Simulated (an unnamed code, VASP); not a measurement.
# Cross-check of BaZrO3 between VASP and the unnamed code

One calculation is typed for both programs; each brings its own data sets and cutoff. How far apart do they land? The cell is taken from a series of VASP runs on this material, whose earlier steps may have relaxed, scaled or displaced it; both programs get it as it stands.

Main program and level: unnamed code; plane waves, with VASP 6.6.1 beside it; zone-centre phonons at PBEsol.

## (1) The structure

Symmetry: Pm-3m, No. 221, cubic system. Conventional cell: a = 4.191 Å, b = 4.191 Å, c = 4.191 Å, α = 90.00°, β = 90.00°, γ = 90.00°. Nearest to Ba lie 12 O at 2.96 Å. Nearest to Zr lie 6 O at 2.10 Å. Nearest to O lie 2 Zr at 2.10 Å and 4 Ba at 2.96 Å. Farther neighbours and most contacts between anions are not listed.

Coordinates:

```cif
data_structure
_symmetry_space_group_name_H-M 'Pm-3m'
_symmetry_Int_Tables_number 221
_cell_length_a 4.1907
_cell_length_b 4.1907
_cell_length_c 4.1907
_cell_angle_alpha 90.000
_cell_angle_beta 90.000
_cell_angle_gamma 90.000
_cell_volume 73.60
loop_
_atom_site_label
_atom_site_type_symbol
_atom_site_symmetry_multiplicity
_atom_site_Wyckoff_symbol
_atom_site_fract_x
_atom_site_fract_y
_atom_site_fract_z
_atom_site_occupancy
Ba1 Ba 1 a 0.00000 0.00000 0.00000 1
Zr1 Zr 1 b 0.50000 0.50000 0.50000 1
O1 O 3 c 0.50000 0.50000 0.00000 1
```

## (2) VASP: zone-centre phonons, PBEsol

Second derivatives magnify differences that forces hide, and they need a tight electronic threshold.

Lines of VASP's logs that name or quote its potential files are left out.

Contents of INCAR:

```
SYSTEM = BaZrO3
PREC = Accurate
ENCUT = 520
EDIFF = 1E-08
NELM = 100
ISMEAR = 0
SIGMA = 0.03
LREAL = .FALSE.
ALGO = Normal
GGA = PS
NBANDS = 26
LORBIT = 11
LWAVE = .FALSE.
LCHARG = .FALSE.
KPAR = 4
IBRION = 8
LEPSILON = .TRUE.
ISIF = 2
```

Contents of POSCAR:

```
BaZrO3
1.0
    4.1907263691      0.0000000000      0.0000000000
    0.0000000000      4.1907263691      0.0000000000
    0.0000000000      0.0000000000      4.1907263691
Ba Zr O
1 1 3
Direct
    0.0000000000      0.0000000000      0.0000000000
    0.5000000000      0.5000000000      0.5000000000
    0.5000000000      0.5000000000      0.0000000000
    0.5000000000      0.0000000000      0.5000000000
    0.0000000000      0.5000000000      0.5000000000
```

Contents of KPOINTS:

```
Automatic mesh
0
Gamma
6 6 6
0 0 0
```

The projector-augmented-wave data sets are Ba_sv, Zr_sv and O (PBE family, release 64).

The run is started by

```sh
> mpirun -np 4 vasp_std
```

Numbers of over 12 decimals in the logs are rounded to 6 here.

The log of the run:

```text
[banner, memory and clock lines left out]
running    4 mpi-ranks, on    1 nodes
 distrk:  each k-point on    1 cores,    4 groups
 distr:  one band on    1 cores,    1 groups

 POSCAR found type information on POSCAR BaZrO
 POSCAR found :  3 types and       5 ions
|                                                                             |
|               ----> ADVICE to this user running VASP <----                  |
|                                                                             |
|     You enforced a specific xc type in the INCAR file but a different       |
|     [... a line on the potential file left out ...]
|     I HOPE YOU KNOW WHAT YOU ARE DOING!                                     |
|                                                                             |

 LDA part: xc-table for (Slater+PW92), standard interpolation
 POSCAR, INCAR and KPOINTS ok, starting setup
 FFT: planning ... GRIDC
 FFT: planning ... GRID_SOFT
 FFT: planning ... GRID
 WAVECAR not read
 entering main loop
       N       E                     dE             d eps       ncg     rms          rms(c)
DAV:   1     0.313501250320E+03    0.31350E+03   -0.22052E+04  1040   0.151E+03
DAV:   2    -0.289774315011E+02   -0.34248E+03   -0.33478E+03  1272   0.367E+02
DAV:   3    -0.499508430342E+02   -0.20973E+02   -0.20917E+02  1664   0.878E+01
DAV:   4    -0.504913700297E+02   -0.54053E+00   -0.53997E+00  1438   0.115E+01
DAV:   5    -0.505024713338E+02   -0.11101E-01   -0.11100E-01  1514   0.126E+00    0.291E+01
DAV:   6    -0.437828324581E+02    0.67196E+01   -0.37290E+01  1254   0.388E+01    0.134E+01
DAV:   7    -0.436678329690E+02    0.11500E+00   -0.28355E+00  1472   0.955E+00    0.804E+00
DAV:   8    -0.436258125204E+02    0.42020E-01   -0.32969E-01  1298   0.450E+00    0.681E-01
DAV:   9    -0.436220259454E+02    0.37866E-02   -0.53654E-02  1490   0.136E+00    0.506E-01
DAV:  10    -0.436227312432E+02   -0.70530E-03   -0.14268E-02  1396   0.102E+00    0.257E-01
DAV:  11    -0.436223346417E+02    0.39660E-03   -0.20798E-03  1288   0.399E-01    0.289E-02
DAV:  12    -0.436223555325E+02   -0.20891E-04   -0.12598E-04  1396   0.784E-02    0.334E-02
DAV:  13    -0.436223535135E+02    0.20190E-05   -0.10647E-05  1438   0.238E-02    0.420E-03
DAV:  14    -0.436223535638E+02   -0.50305E-07   -0.13680E-06  1270   0.941E-03    0.284E-03
DAV:  15    -0.436223535011E+02    0.62724E-07   -0.17591E-07  1412   0.365E-03    0.660E-04
DAV:  16    -0.436223535035E+02   -0.24675E-08   -0.23308E-08  1090   0.983E-04
   1 F= -.43622354E+02 E0= -.43622354E+02  d E =-.317156E-28
 Linear response reoptimize wavefunctions to high precision
DAV:   1    -0.436223534976E+02    0.59654E-08   -0.25554E-09   832   0.313E-04
DAV:   2    -0.436223534976E+02    0.90949E-11   -0.31050E-10   612   0.107E-04
 Linear response G [H, r] |phi>, progress :
  Direction:   1
       N       E                     dE             d eps       ncg     rms
RMM:   1    -0.137713717358E+03   -0.13771E+03    0.11078E+03  2236   0.155E+02
RMM:   2    -0.134729528812E+03    0.29842E+01   -0.41670E+01  1922   0.298E+01
RMM:   3    -0.136075399589E+03   -0.13459E+01   -0.82633E+00  2191   0.909E+00
RMM:   4    -0.136437455007E+03   -0.36206E+00   -0.14297E+00  2354   0.344E+00
RMM:   5    -0.136511248714E+03   -0.73794E-01   -0.27432E-01  2416   0.132E+00
RMM:   6    -0.136524879156E+03   -0.13630E-01   -0.41125E-02  2443   0.561E-01
RMM:   7    -0.136527860606E+03   -0.29815E-02   -0.10158E-01  2392   0.294E-01
RMM:   8    -0.136528859691E+03   -0.99909E-03   -0.54461E-02  2392   0.166E-01
RMM:   9    -0.136529247918E+03   -0.38823E-03   -0.52193E-02  2392   0.105E-01
RMM:  10    -0.136529434774E+03   -0.18686E-03   -0.26579E-02  2368   0.705E-02
RMM:  11    -0.136529524220E+03   -0.89447E-04   -0.20983E-02  2314   0.491E-02
RMM:  12    -0.136529564674E+03   -0.40454E-04   -0.12772E-02  2277   0.361E-02
RMM:  13    -0.136529596534E+03   -0.31860E-04   -0.10604E-02  2241   0.271E-02
RMM:  14    -0.136529601220E+03   -0.46858E-05   -0.61880E-03  2229   0.216E-02
RMM:  15    -0.136529613052E+03   -0.11832E-04   -0.57823E-03  2208   0.177E-02
RMM:  16    -0.136529609258E+03    0.37938E-05   -0.33489E-03  2179   0.152E-02
RMM:  17    -0.136529613909E+03   -0.46510E-05   -0.30823E-03  2142   0.135E-02
RMM:  18    -0.136529609661E+03    0.42483E-05   -0.17501E-03  2113   0.126E-02
RMM:  19    -0.136529611600E+03   -0.19391E-05   -0.18281E-03  2090   0.119E-02
RMM:  20    -0.136529607790E+03    0.38096E-05   -0.97095E-04  2063   0.115E-02
RMM:  21    -0.136529607929E+03   -0.13876E-06   -0.10767E-03  2027   0.112E-02
RMM:  22    -0.136529606287E+03    0.16426E-05   -0.52353E-04  2025   0.111E-02
 Linear response G [H, r] |phi>, progress :
  Direction:   2
       N       E                     dE             d eps       ncg     rms
[...]
RMM:  24    -0.852951871612E+00    0.10602E-06   -0.18283E-06  3178   0.743E-04    0.146E-05
RMM:  25    -0.852951872396E+00   -0.78406E-09   -0.14017E-06  3103   0.733E-04    0.180E-05
RMM:  26    -0.852951776936E+00    0.95460E-07   -0.14367E-06  3064   0.726E-04    0.116E-05
RMM:  27    -0.852951801894E+00   -0.24958E-07   -0.11639E-06  3016   0.720E-04    0.150E-05
RMM:  28    -0.852951800277E+00    0.16170E-08   -0.12013E-06  2963   0.715E-04    0.126E-05
[...]
Born effective charge ion    1 direction 1 :   2.733   0.000   0.000
 Linear response progress:
  Degree of freedom:   2/  4
       N       E                     dE             d eps       ncg     rms          rms(c)
RMM:   1    -0.758876797496E+00   -0.75888E+00    0.22286E+00  2864   0.935E+00
RMM:   2    -0.717775216664E+00    0.41102E-01   -0.15703E-01  3348   0.173E+00    0.236E-01
RMM:   3    -0.720693305507E+00   -0.29181E-02   -0.38777E-02  3880   0.538E-01    0.875E-02
RMM:   4    -0.722706713897E+00   -0.20134E-02   -0.84355E-03  4350   0.210E-01    0.439E-02
RMM:   5    -0.722827601300E+00   -0.12089E-03   -0.60461E-04  4348   0.737E-02    0.189E-02
RMM:   6    -0.722725569509E+00    0.10203E-03   -0.12005E-04  4430   0.351E-02    0.185E-03
RMM:   7    -0.722729005162E+00   -0.34357E-05   -0.38843E-05  4501   0.158E-02    0.188E-03
RMM:   8    -0.722732516754E+00   -0.35116E-05   -0.45741E-06  4791   0.816E-03    0.990E-04
RMM:   9    -0.722737509900E+00   -0.49931E-05    0.53889E-08  4850   0.494E-03    0.267E-04
RMM:  10    -0.722740422619E+00   -0.29127E-05    0.19874E-06  4861   0.334E-03    0.844E-05
RMM:  11    -0.722741774732E+00   -0.13521E-05    0.11170E-06  5027   0.237E-03    0.111E-04
RMM:  12    -0.722743943962E+00   -0.21692E-05    0.22586E-06  4868   0.187E-03    0.470E-05
RMM:  13    -0.722745705824E+00   -0.17619E-05    0.15603E-06  4963   0.152E-03    0.260E-05
RMM:  14    -0.722746889504E+00   -0.11837E-05    0.16971E-06  4965   0.129E-03    0.204E-05
RMM:  15    -0.722748590493E+00   -0.17010E-05    0.11779E-06  4877   0.113E-03    0.191E-05
RMM:  16    -0.722747698734E+00    0.89176E-06    0.13433E-06  4909   0.987E-04    0.380E-05
RMM:  17    -0.722748089145E+00   -0.39041E-06    0.71666E-07  5114   0.872E-04    0.425E-05
RMM:  18    -0.722747421438E+00    0.66771E-06    0.77791E-07  4769   0.795E-04    0.869E-05
RMM:  19    -0.722748135925E+00   -0.71449E-06    0.37633E-07  4796   0.725E-04    0.790E-05
RMM:  20    -0.722748776564E+00   -0.64064E-06    0.37725E-07  4955   0.667E-04    0.704E-05
RMM:  21    -0.722748861188E+00   -0.84623E-07    0.69388E-08  5260   0.607E-04    0.796E-05
 first order change of Fermi-energy   0.15453E-03
 force on displaced ion       2 direction 1 :  -8.470   0.000  -0.000
 Born effective charge ion    2 direction 1 :   6.120   0.000   0.000
 Linear response progress:
  Degree of freedom:   3/  4
       N       E                     dE             d eps       ncg     rms          rms(c)
RMM:   1    -0.373393810088E+00   -0.37339E+00    0.20977E-01  6461   0.254E+00
RMM:   2    -0.364891565759E+00    0.85022E-02   -0.10706E-02  5769   0.356E-01    0.108E-01
RMM:   3    -0.366114956688E+00   -0.12234E-02   -0.14880E-03  5735   0.136E-01    0.569E-02
RMM:   4    -0.367548523878E+00   -0.14336E-02   -0.67570E-04  5820   0.108E-01    0.161E-02
RMM:   5    -0.367567368843E+00   -0.18845E-04   -0.13100E-04  6785   0.342E-02    0.433E-03
RMM:   6    -0.367593680573E+00   -0.26312E-04   -0.19428E-05  7338   0.121E-02    0.156E-03
RMM:   7    -0.367582457881E+00    0.11223E-04    0.63361E-06  7297   0.549E-03    0.526E-04
RMM:   8    -0.367586146775E+00   -0.36889E-05    0.27141E-05  7667   0.294E-03    0.204E-04
RMM:   9    -0.367584533404E+00    0.16134E-05    0.56439E-06  7634   0.178E-03    0.103E-04
RMM:  10    -0.367585680749E+00   -0.11473E-05    0.13868E-05  7855   0.120E-03    0.469E-05
RMM:  11    -0.367586296747E+00   -0.61600E-06    0.15265E-06  7732   0.850E-04    0.251E-05
RMM:  12    -0.367586499435E+00   -0.20269E-06    0.62626E-06  7925   0.637E-04    0.168E-05
RMM:  13    -0.367586637276E+00   -0.13784E-06    0.63768E-07  8023   0.484E-04    0.151E-05
RMM:  14    -0.367587128850E+00   -0.49157E-06    0.29906E-06  7535   0.405E-04    0.278E-05
RMM:  15    -0.367586789889E+00    0.33896E-06    0.52845E-07  7647   0.340E-04    0.127E-05
RMM:  16    -0.367586883045E+00   -0.93155E-07    0.10408E-06  7883   0.292E-04    0.627E-06
RMM:  17    -0.367586892909E+00   -0.98649E-08    0.17518E-07  7896   0.259E-04    0.745E-06
RMM:  18    -0.367586999423E+00   -0.10651E-06    0.46778E-07  7618   0.241E-04    0.494E-06
RMM:  19    -0.367587000805E+00   -0.13818E-08   -0.34522E-08  7765   0.225E-04    0.145E-06
 first order change of Fermi-energy   0.26972E-02
 force on displaced ion       3 direction 1 :  -2.536   0.000   0.000
 Born effective charge ion    3 direction 1 :  -2.010   0.000   0.000
 Linear response progress:
  Degree of freedom:   4/  4
       N       E                     dE             d eps       ncg     rms          rms(c)
RMM:   1    -0.384203638273E+00   -0.38420E+00    0.19394E-01  4036   0.269E+00
RMM:   2    -0.371692087214E+00    0.12512E-01   -0.38116E-02  3768   0.556E-01    0.157E-01
RMM:   3    -0.373268648365E+00   -0.15766E-02   -0.39810E-03  3627   0.238E-01    0.907E-02
RMM:   4    -0.375131416223E+00   -0.18628E-02   -0.14695E-03  3834   0.150E-01    0.302E-02
RMM:   5    -0.375472514014E+00   -0.34110E-03   -0.31541E-04  4190   0.574E-02    0.901E-03
RMM:   6    -0.375527159750E+00   -0.54646E-04   -0.64367E-05  4436   0.213E-02    0.375E-03
RMM:   7    -0.375495210403E+00    0.31949E-04   -0.61541E-05  4249   0.107E-02    0.782E-04
RMM:   8    -0.375501659272E+00   -0.64489E-05   -0.65323E-05  4548   0.513E-03    0.379E-04
RMM:   9    -0.375503772191E+00   -0.21129E-05   -0.43441E-05  4550   0.294E-03    0.195E-04
RMM:  10    -0.375504345187E+00   -0.57300E-06   -0.28199E-05  4755   0.178E-03    0.699E-05
RMM:  11    -0.375503917428E+00    0.42776E-06   -0.18509E-05  4730   0.115E-03    0.804E-05
RMM:  12    -0.375504038597E+00   -0.12117E-06   -0.11701E-05  4738   0.825E-04    0.713E-05
RMM:  13    -0.375503972731E+00    0.65866E-07   -0.91613E-06  4832   0.602E-04    0.110E-04
RMM:  14    -0.375503825313E+00    0.14742E-06   -0.51972E-06  4672   0.479E-04    0.131E-04
RMM:  15    -0.375503739579E+00    0.85734E-07   -0.53933E-06  4634   0.383E-04    0.123E-04
RMM:  16    -0.375504147671E+00   -0.40809E-06   -0.29772E-06  4360   0.362E-04    0.765E-05
RMM:  17    -0.375504265341E+00   -0.11767E-06   -0.33961E-06  4718   0.277E-04    0.711E-05
RMM:  18    -0.375504234654E+00    0.30687E-07   -0.12412E-06  4705   0.242E-04    0.779E-05
RMM:  19    -0.375504459475E+00   -0.22482E-06   -0.17557E-06  4437   0.233E-04    0.676E-05
 first order change of Fermi-energy  -0.26701E-02
 force on displaced ion       3 direction 3 :  -0.000  -0.000 -12.433
 Born effective charge ion    3 direction 3 :   0.000   0.000  -4.845
 Born effective charges drift removed
 Linear response finished
```

Hardware: 4 MPI ranks of AMD EPYC 7R43 (Zen 3), shared host.

[end of part 1 of 3]

[Lines on the potential files, build, host, timing and source positions are cut from VASP's logs without a mark.]

[Logs are printed without paths, hosts, clocks, repeated set-up lines and the standing remarks that a program may print on its own settings, such as how far it seeks lower states.]

[Hosts, paths, dates, database ids (printed as entryN), source tags and the programs' standing remarks are cut or masked in the printed files.]
